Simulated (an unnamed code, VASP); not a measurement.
**Te2Pd (Merenskyite) in two plane-wave programs**

Wanted: the spread between two codes on one cell, functional and k mesh.

Calculated with the unnamed code; plane waves, with VASP 6.6.1 beside it; single point at PBEsol.

The database entry behind the starting cell has ideal inner coordinates that were not refined, so it need not match the best structure at ambient conditions.

## (1) The structure

Symmetry: P-3m1, No. 164, trigonal system. Conventional cell: a = 4.037 Å, b = 4.037 Å, c = 5.126 Å, α = 90.00°, β = 90.00°, γ = 120.00°. Te has 3 Pd at 2.66 Å nearest. Nearest to Pd lie 6 Te at 2.66 Å. Farther neighbours and most contacts between anions are not listed.

Structure file:

```xyz
3
Lattice="4.0365 0.0000 0.0000 -2.0183 3.4957 0.0000 0.0000 0.0000 5.1262" Properties=species:S:1:pos:R:3 pbc="T T T"
Te    2.0183    1.1652    3.8446
Te    0.0000    2.3305    1.2815
Pd    0.0000    0.0000    0.0000
```

## (2) VASP: single point, PBEsol

A single point gives forces, pressure and levels at one fixed geometry, so differences don't come from the geometry; what else differs is listed under the comparison.

Lines of VASP's logs that name or quote its potential files are left out.

INCAR reads:

```
SYSTEM = Te2Pd
PREC = Accurate
ENCUT = 400
EDIFF = 1E-05
NELM = 100
ISMEAR = 0
SIGMA = 0.05
LREAL = .FALSE.
ALGO = Normal
GGA = PS
NBANDS = 17
LORBIT = 11
LWAVE = .FALSE.
LCHARG = .FALSE.
KPAR = 4
```

POSCAR reads:

```
Te2Pd
1.0
    4.0365000000      0.0000000000      0.0000000000
   -2.0182500000      3.4957115424      0.0000000000
    0.0000000000      0.0000000000      5.1262000000
Te Pd
2 1
Direct
    0.6666666667      0.3333333333      0.7500000000
    0.3333333333      0.6666666667      0.2500000000
    0.0000000000      0.0000000000      0.0000000000
```

KPOINTS reads:

```
Automatic mesh
0
Gamma
10 10 6
0 0 0
```

PAW data sets: Te and Pd (PBE family, release 64).

Started as:

```sh
> mpirun -np 4 vasp_std
```

Numbers of over 12 decimals in the logs are rounded to 6 here.

What it wrote:

```text
[banner, memory and clock lines left out]
running    4 mpi-ranks, on    1 nodes
 distrk:  each k-point on    1 cores,    4 groups
 distr:  one band on    1 cores,    1 groups

 POSCAR found type information on POSCAR TePd
 POSCAR found :  2 types and       3 ions
|                                                                             |
|               ----> ADVICE to this user running VASP <----                  |
|                                                                             |
|     You enforced a specific xc type in the INCAR file but a different       |
|     [... a line on the potential file left out ...]
|     I HOPE YOU KNOW WHAT YOU ARE DOING!                                     |
|                                                                             |

 LDA part: xc-table for (Slater+PW92), standard interpolation
 POSCAR, INCAR and KPOINTS ok, starting setup
 FFT: planning ... GRIDC
 FFT: planning ... GRID_SOFT
 FFT: planning ... GRID
 WAVECAR not read
 entering main loop
       N       E                     dE             d eps       ncg     rms          rms(c)
DAV:   1     0.885591449945E+02    0.88559E+02   -0.78979E+03  2464   0.883E+02
DAV:   2    -0.108784927439E+02   -0.99438E+02   -0.96961E+02  3078   0.188E+02
DAV:   3    -0.143617213970E+02   -0.34832E+01   -0.34554E+01  2852   0.368E+01
DAV:   4    -0.144119753140E+02   -0.50254E-01   -0.50231E-01  3445   0.467E+00
DAV:   5    -0.144126804719E+02   -0.70516E-03   -0.70515E-03  3033   0.451E-01    0.127E+01
DAV:   6    -0.142182129161E+02    0.19447E+00   -0.21564E+00  2538   0.147E+01    0.810E+00
DAV:   7    -0.141058052370E+02    0.11241E+00   -0.74146E-01  2512   0.100E+01    0.392E+00
DAV:   8    -0.140634801118E+02    0.42325E-01   -0.12667E-01  2684   0.351E+00    0.854E-01
DAV:   9    -0.140626933799E+02    0.78673E-03   -0.67119E-03  2838   0.635E-01    0.480E-01
DAV:  10    -0.140625028191E+02    0.19056E-03   -0.12038E-03  2755   0.228E-01    0.765E-02
DAV:  11    -0.140624780394E+02    0.24780E-04   -0.19662E-04  2776   0.956E-02    0.285E-02
DAV:  12    -0.140624783756E+02   -0.33624E-06   -0.10294E-05  1467   0.222E-02
   1 F= -.14062478E+02 E0= -.14061214E+02  d E =-.252924E-02
```

From OUTCAR (step 2):

```text
ion  position               nearest neighbor table
   1  0.667  0.333  0.750-   3 2.66   3 2.66   3 2.66   2 3.46   2 3.46   2 3.46   2 3.46   2 3.46
                             2 3.46
   2  0.333  0.667  0.250-   3 2.66   3 2.66   3 2.66   1 3.46   1 3.46   1 3.46   1 3.46   1 3.46
                             1 3.46
   3  0.000  0.000  0.000-   1 2.66   2 2.66   1 2.66   2 2.66   1 2.66   2 2.66

  LATTYP: Found a hexagonal cell.
 ALAT       =     4.0365000000
 C/A-ratio  =     1.2699616004

 Subroutine GETGRP returns: Found 12 space group operations
 (whereof 12 operations were pure point group operations)

The static configuration has the point symmetry D_3d.

 Found     72 irreducible k-points:

   k-points           NKPTS =     72   k-points in BZ     NKDIM =     72   number of bands    NBANDS=     17

   dimension x,y,z NGX =    28 NGY =   28 NGZ =   36
   dimension x,y,z NGXF=    56 NGYF=   56 NGZF=   72

   ENCUT  =  400.0 eV  29.40 Ry    5.42 a.u.   6.58  6.58  8.36*2*pi/ulx,y,z

   NELECT =      22.0000    total number of electrons

 k-points in reciprocal lattice and weights: Automatic mesh
   0.00000000  0.00000000  0.00000000       0.002
   0.10000000  0.00000000  0.00000000       0.010
   0.20000000  0.00000000  0.00000000       0.010
   0.30000000  0.00000000  0.00000000       0.010
   0.40000000  0.00000000  0.00000000       0.010
   0.50000000 -0.00000000  0.00000000       0.005
   0.10000000  0.10000000  0.00000000       0.010
   0.20000000  0.10000000  0.00000000       0.020
   0.30000000  0.10000000  0.00000000       0.020
[...]
0.40000000  0.20000000  0.50000000       0.010
   0.30000000  0.30000000  0.50000000       0.010

 average (electrostatic) potential at core
       1 -86.4838       2 -86.4838       3 -73.0961

 E-fermi :   8.3003

 k-point     1 :       0.0000    0.0000    0.0000
  band No.  band energies     occupation
    ...
      6       4.6428      2.00000
      7       4.6428      2.00000
      8       5.9269      2.00000
      9       8.1194      2.00000
     10       8.1194      2.00000
     11       9.1700      0.00000
     12       9.1700      0.00000
     13      10.0724      0.00000
     14      11.2449      0.00000
     15      13.4683      0.00000
    ...

 k-point     2 :       0.1000    0.0000    0.0000
  band No.  band energies     occupation
    ...
      6       4.5753      2.00000
      7       4.6025      2.00000
      8       5.8622      2.00000
      9       7.3011      2.00000
     10       7.6807      2.00000
     11       8.8505      0.00000
     12       9.5219      0.00000
     13      10.0646      0.00000
     14      11.9361      0.00000
     15      13.8403      0.00000
    ...

 k-point     3 :       0.2000    0.0000    0.0000
  band No.  band energies     occupation
    ...
      7       4.5129      2.00000
      8       5.5671      2.00000
      9       6.2636      2.00000
     10       6.9357      2.00000
     11       8.0547      2.00000
     12       9.8870      0.00000
     13      10.0207      0.00000
     14      12.4253      0.00000
     15      14.0842      0.00000
     16      15.2026      0.00000
    ...

  Total        1.1535384      1.1535384      0.8996226      0.0000000      0.0000000      0.0000000
  in kB       25.5509213     25.5509213     19.9266746      0.0000000      0.0000000      0.0000000
  external PRESSURE =      23.6761724 kB  Pullay stress =       0.0000000 kB

  energy-cutoff  :      400.00
  volume of cell :       72.33
      direct lattice vectors                 reciprocal lattice vectors
     4.036500000  0.000000000  0.000000000     0.247739378  0.143032397  0.000000000
    -2.018250000  3.495711542  0.000000000     0.000000000  0.286064793  0.000000000
     0.000000000  0.000000000  5.126200000     0.000000000  0.000000000  0.195076275

 POSITION                                       TOTAL-FORCE (eV/Angst)
 -----------------------------------------------------------------------------------
      2.01825      1.16524      3.84465         0.000000      0.000000     -0.702228
     -0.00000      2.33047      1.28155         0.000000     -0.000000      0.702228
      0.00000      0.00000      0.00000        -0.000000      0.000000      0.000000
 -----------------------------------------------------------------------------------
    total drift:                               -0.000000     -0.000000     -0.000000

  FREE ENERGIE OF THE ION-ELECTRON SYSTEM (eV)
  ---------------------------------------------------
  free  energy   TOTEN  =       -14.0624783756 eV

  energy  without entropy=      -14.0599491329  energy(sigma->0) =      -14.06121375

 total charge
# of ion       s       p       d       tot
------------------------------------------
    1        1.405   1.857   0.064   3.327
    2        1.405   1.857   0.064   3.327
    3        0.495   0.632   8.536   9.662
--------------------------------------------------
tot          3.305   4.346   8.665  16.316

[... 3 further parts left out ...]
```

The run ends at a pressure of 2.37 GPa, with forces up to 0.70 eV/Å.

## (3) the unnamed code: single point, PBEsol

The unnamed code runs on its default PAW (the set named soft_2) files.

The same cell, functional, mesh and smearing now go to the unnamed code, which takes its cutoff from its data sets.

input.yaml reads:

```yaml
crystal:
  lattice:
    - [4.0365, 0.0, 0.0]
    - [-2.01825, 3.4957115424, 0.0]
    - [0.0, 0.0, 5.1262]
  atoms:
    - { symbol: Te, position: [0.6666666667, 0.3333333333, 0.75] }
    - { symbol: Te, position: [0.3333333333, 0.6666666667, 0.25] }
    - { symbol: Pd, position: [0.0, 0.0, 0.0] }
hamiltonian:
  xc: pbesol
  pseudopotentials: { kind: paw }
kpoints:
  mp_grid: { grid: [10, 10, 6] }
scf:
  occupations: { method: gaussian, width: 0.05 }
  n_extra_bands: 4
output:
  forces: true
  stress: true
  eigenvalues: true
  write_density: true
  write_potential: true
  elf: true
  volumetric_format: npy
```

Started as:

```sh
> dft run input.yaml --threads 2 --pin off --max-ram 4608MiB --backend cpu --events-out ev --progress --plain --runs-dir out
```

What it wrote:

```text
scf.n_extra_bands = 4 over 25 filled bands (N_el = 50.0): the run solves 29 bands
Engine: dft, aarch64-unknown-linux-gnu
Pseudopotentials: kind: paw
Pseudopotential: Te, paw, valence charge 16, recommended cutoff 420 eV (normal), Te.paw
Pseudopotential: Pd, paw, valence charge 18, recommended cutoff 420 eV (normal), Pd.paw
Functional definition: PBEsol
  exchange = pbesol_x
  correlation = pbesol_c
Crystal: 3 atoms, lattice volume = 72.333 Å³
Basis set: ecut = 420 eV, 1409 PW (Γ), exchange–correlation on 54×54×72 points (8 copies of the dense FFT grid, shifted against one another)
Bands: 29, of which v1, the nominal top of the filled ones, is band 25 counted from 1 (24 counted from 0)
Symmetry: 12 space group operations
Space group: P-3m1 (ITA 164), of the structure as read, at distance tolerance 4.2e-5 Å
k-points: 72 of 600
Non-local potential: Te, projectors of the file, l = 0: 2, l = 1: 2, l = 2: 2, l = 3: 2
Non-local potential: Pd, projectors of the file, l = 0: 2, l = 1: 2, l = 2: 2, l = 3: 1
PAW form: soft (Blöchl's): semilocal exchange-correlation on the pseudo side does not see the compensation charge
PAW frozen core: Te, regenerated for the run's functional, and the local potential with it (the file was generated under x = pbe(κ = 0.804, μ = 0.219515), c = pbe(β = 0.066725))
PAW frozen core: Pd, regenerated for the run's functional, and the local potential with it (the file was generated under x = pbe(κ = 0.804, μ = 0.219515), c = pbe(β = 0.066725))
PAW one-centre angular grid: Te, 590 points (default); XC on 64 Gauss nodes
PAW one-centre angular grid: Pd, 590 points (default); XC on 64 Gauss nodes
Initial density: superposition of atomic densities (neutral atoms: chi_scale 0, normalization atom), corrected by the library's trained network
Initial wavefunctions: pseudopotential atomic-orbital guess
Functional: x = pbesol(κ = 0.804, μ = 0.123457), c = pbesol(β = 0.046)
SCF iter   1: F=—  HF=-20710.725219 eV  |F-HF|=—  |Δ(HF+E_count)|=         —  Δρ=8.07e-3  dr2=6.13e-2  ethr=1.77e-3  ⟨swp⟩=6.2  Hψ=9021  notcnv=0
preconditioner: auto → LDOS  [metal: Δε(μ)=0.032 eV  Ē_g=8.192 eV  σ=0.050 eV  W_gap=0.35  n_scr=22 (ndim 8)  ℏωp=20.5 eV  f_vac=0.014  D(μ)=1.44/eV (n_scr^D=8)  β→1.0]
SCF iter   2: F=—  HF=-20710.719481 eV  |F-HF|=—  |Δ(HF+E_count)|=   5.74e-3  Δρ=4.89e-3  dr2=1.42e-2  ethr=1.23e-4  ⟨swp⟩=2.0  Hψ=4670  notcnv=0  defer=7
SCF iter   3: F=—  HF=-20710.715771 eV  |F-HF|=—  |Δ(HF+E_count)|=   3.71e-3  Δρ=9.96e-4  dr2=7.25e-4  ethr=2.84e-5  ⟨swp⟩=2.0  Hψ=4079  notcnv=0  defer=7
SCF iter   4: F=—  HF=-20710.715659 eV  |F-HF|=—  |Δ(HF+E_count)|=   1.11e-4  Δρ=1.77e-4  dr2=3.55e-5  ethr=1.45e-6  ⟨swp⟩=3.0  Hψ=4092  notcnv=0  defer=7
SCF iter   5: F=—  HF=-20710.715656 eV  |F-HF|=—  |Δ(HF+E_count)|=   2.83e-6  Δρ=5.19e-5  dr2=1.70e-6  ethr=7.10e-8  ⟨swp⟩=2.0  Hψ=3592  notcnv=0  defer=7
SCF iter   6: F=-20710.715657 eV  HF=-20710.715657 eV  |F-HF|=6.66e-9  |Δ(HF+E_count)|=   6.63e-7  Δρ=1.10e-5  dr2=7.78e-8  ethr=2.00e-10  ⟨swp⟩=8.8  Hψ=15250  notcnv=0
SCF 1 converged in 6 iterations: F = -20710.715657 eV  dr2 = 7.78e-8
  greatest PAW one-centre occupation: 0.999 electrons in one spin orbital (limit 2), on the Pd atom at site 2 (counted from 0), in its partial waves of l = 0
SCF converged after 6 iterations
Free energy (F): -20710.715657 eV
Harris-Foulkes:  -20710.715657 eV  (|F-HF|=6.66e-9)
Internal energy: -20710.713295 eV  (E = F + TS)
E sigma→0 (E₀):  -20710.714476 eV
Entropy (-TS):   -0.002362 eV (-0.787 meV/atom)
Fermi energy:    12.975946 eV
--- Per-component energies (eV) ---
  E_band       = -685.852716
  E_kinetic    = 878.364673
  E_local      = -4855.688335  (includes V_loc(G=0)·N_el)
  E_nonlocal   = -397.161799
  E_hartree    = 2600.639001
  E_xc         = -416.470884
  E_vxc        = -422.256937  (∫ρ·V_xc dr)
  E_paw        = -12854.466858  (= ΣΔE_a)
  E_vpaw       = -1090.396673  (= ΣTr[D̂ρ^β])
  E_aug_tail   = -0.000129  (compensation charges beyond the density's cutoff)
  E_ewald      = -5666.981118
  E_core_change = 1.052154  (= ΣΔE_core)
  E_smearing   = -0.002362  (= −TS)
  E_closure    = -0.000000  (closes the sum)
  Σ components = -20710.715657   (vs F -20710.715657, Δ=0.00e0)
--- Forces (eV/Å), atoms counted from 1 ---
  atom   1  Te    -0.00000000     0.00000000    -0.69084358
  atom   2  Te     0.00000000    -0.00000000     0.69084358
  atom   3  Pd    -0.00000000    -0.00000000     0.00000000
  max |Σ_I F_I| component: 6.31e-30 eV/Å
--- Stress (GPa, compression-positive) ---
        2.663369      -0.000000      -0.000000
       -0.000000       2.663369       0.000000
       -0.000000       0.000000       2.073616
  P = ⅓ Tr σ = 2.4668 GPa (24.668 kbar)
--- Band table (eV; the first three rows and the last of 72) ---
  k-point 0: bands = [... 21 lower, 10.5954, 12.7917, 12.7917, 13.8433, 13.8433, 14.7527, 15.9227, 18.1412]
  k-point 1: bands = [... 21 lower, 10.6361, 12.5762, 12.5762, 14.1337, 14.1337, 14.1396, 16.1407, 18.5231]
  k-point 2: bands = [... 21 lower, 10.8020, 12.2741, 12.2741, 12.9183, 14.6192, 14.6192, 16.8523, 18.5580]
  k-point 71: bands = [... 21 lower, 9.5536, 9.5637, 10.2119, 10.3942, 15.3399, 15.3635, 19.7416, 19.7600]
```

Run time: 9.4 s. Hardware: 2 threads of Arm Neoverse N1, shared host; peak memory 0.42 GiB; 18 s of CPU time.

The run ends at a pressure of 2.47 GPa, with forces up to 0.69 eV/Å.

## (4) Differences

Known differences besides the PAW data sets themselves: the data sets hold 50 valence electrons in the unnamed code (default PAW (the set named soft_2) files) and 22 in VASP; the cutoff is 420 eV in the unnamed code and 400 eV in VASP; the unnamed code makes its cores anew for this functional, VASP keeps those of its PBE data sets; VASP leaves aspherical gradient terms in its spheres out (LASPH is not set), the unnamed code keeps them. Total energies have different zeros and are not compared.

Compared:

```tsv
quantity	unnamed code	VASP	difference
pressure (GPa)	2.47	2.37	+0.10
```

Forces (eV/Å; atoms numbered as in POSCAR):

```tsv
atom	unnamed code x, y, z	VASP x, y, z
Te1	0.000, 0.000, -0.691	0.000, 0.000, -0.702
Te2	0.000, 0.000, 0.691	0.000, 0.000, 0.702
Pd3	0.000, 0.000, 0.000	0.000, 0.000, 0.000
```

The forces differ by 5.4 meV/Å r.m.s., which is 1.6 % of the r.m.s. force of 0.33 eV/Å (both taken over all components). The unnamed code's pressure holds a Pulay correction of 0.04 GPa; VASP's holds none.

## (5) Outcome

```json
{
 "r.m.s. force difference (single point, PBEsol)": "1.6 % of the r.m.s. force"
}
```

What this shows: The r.m.s. force difference is 1.6 % of the r.m.s. force (single point, PBEsol), within the 3 % picked in this series as the mark of a large difference. How closely two codes agree says nothing of how well the functional describes the real material.

[Lines on the potential files, build, host, timing and source positions are cut from VASP's logs without a mark.]

[Logs are printed without paths, hosts, clocks, repeated set-up lines and the standing remarks that a program may print on its own settings, such as how far it seeks lower states.]

[Hosts, paths, dates, database ids (printed as entryN), source tags and the programs' standing remarks are cut or masked in the printed files.]
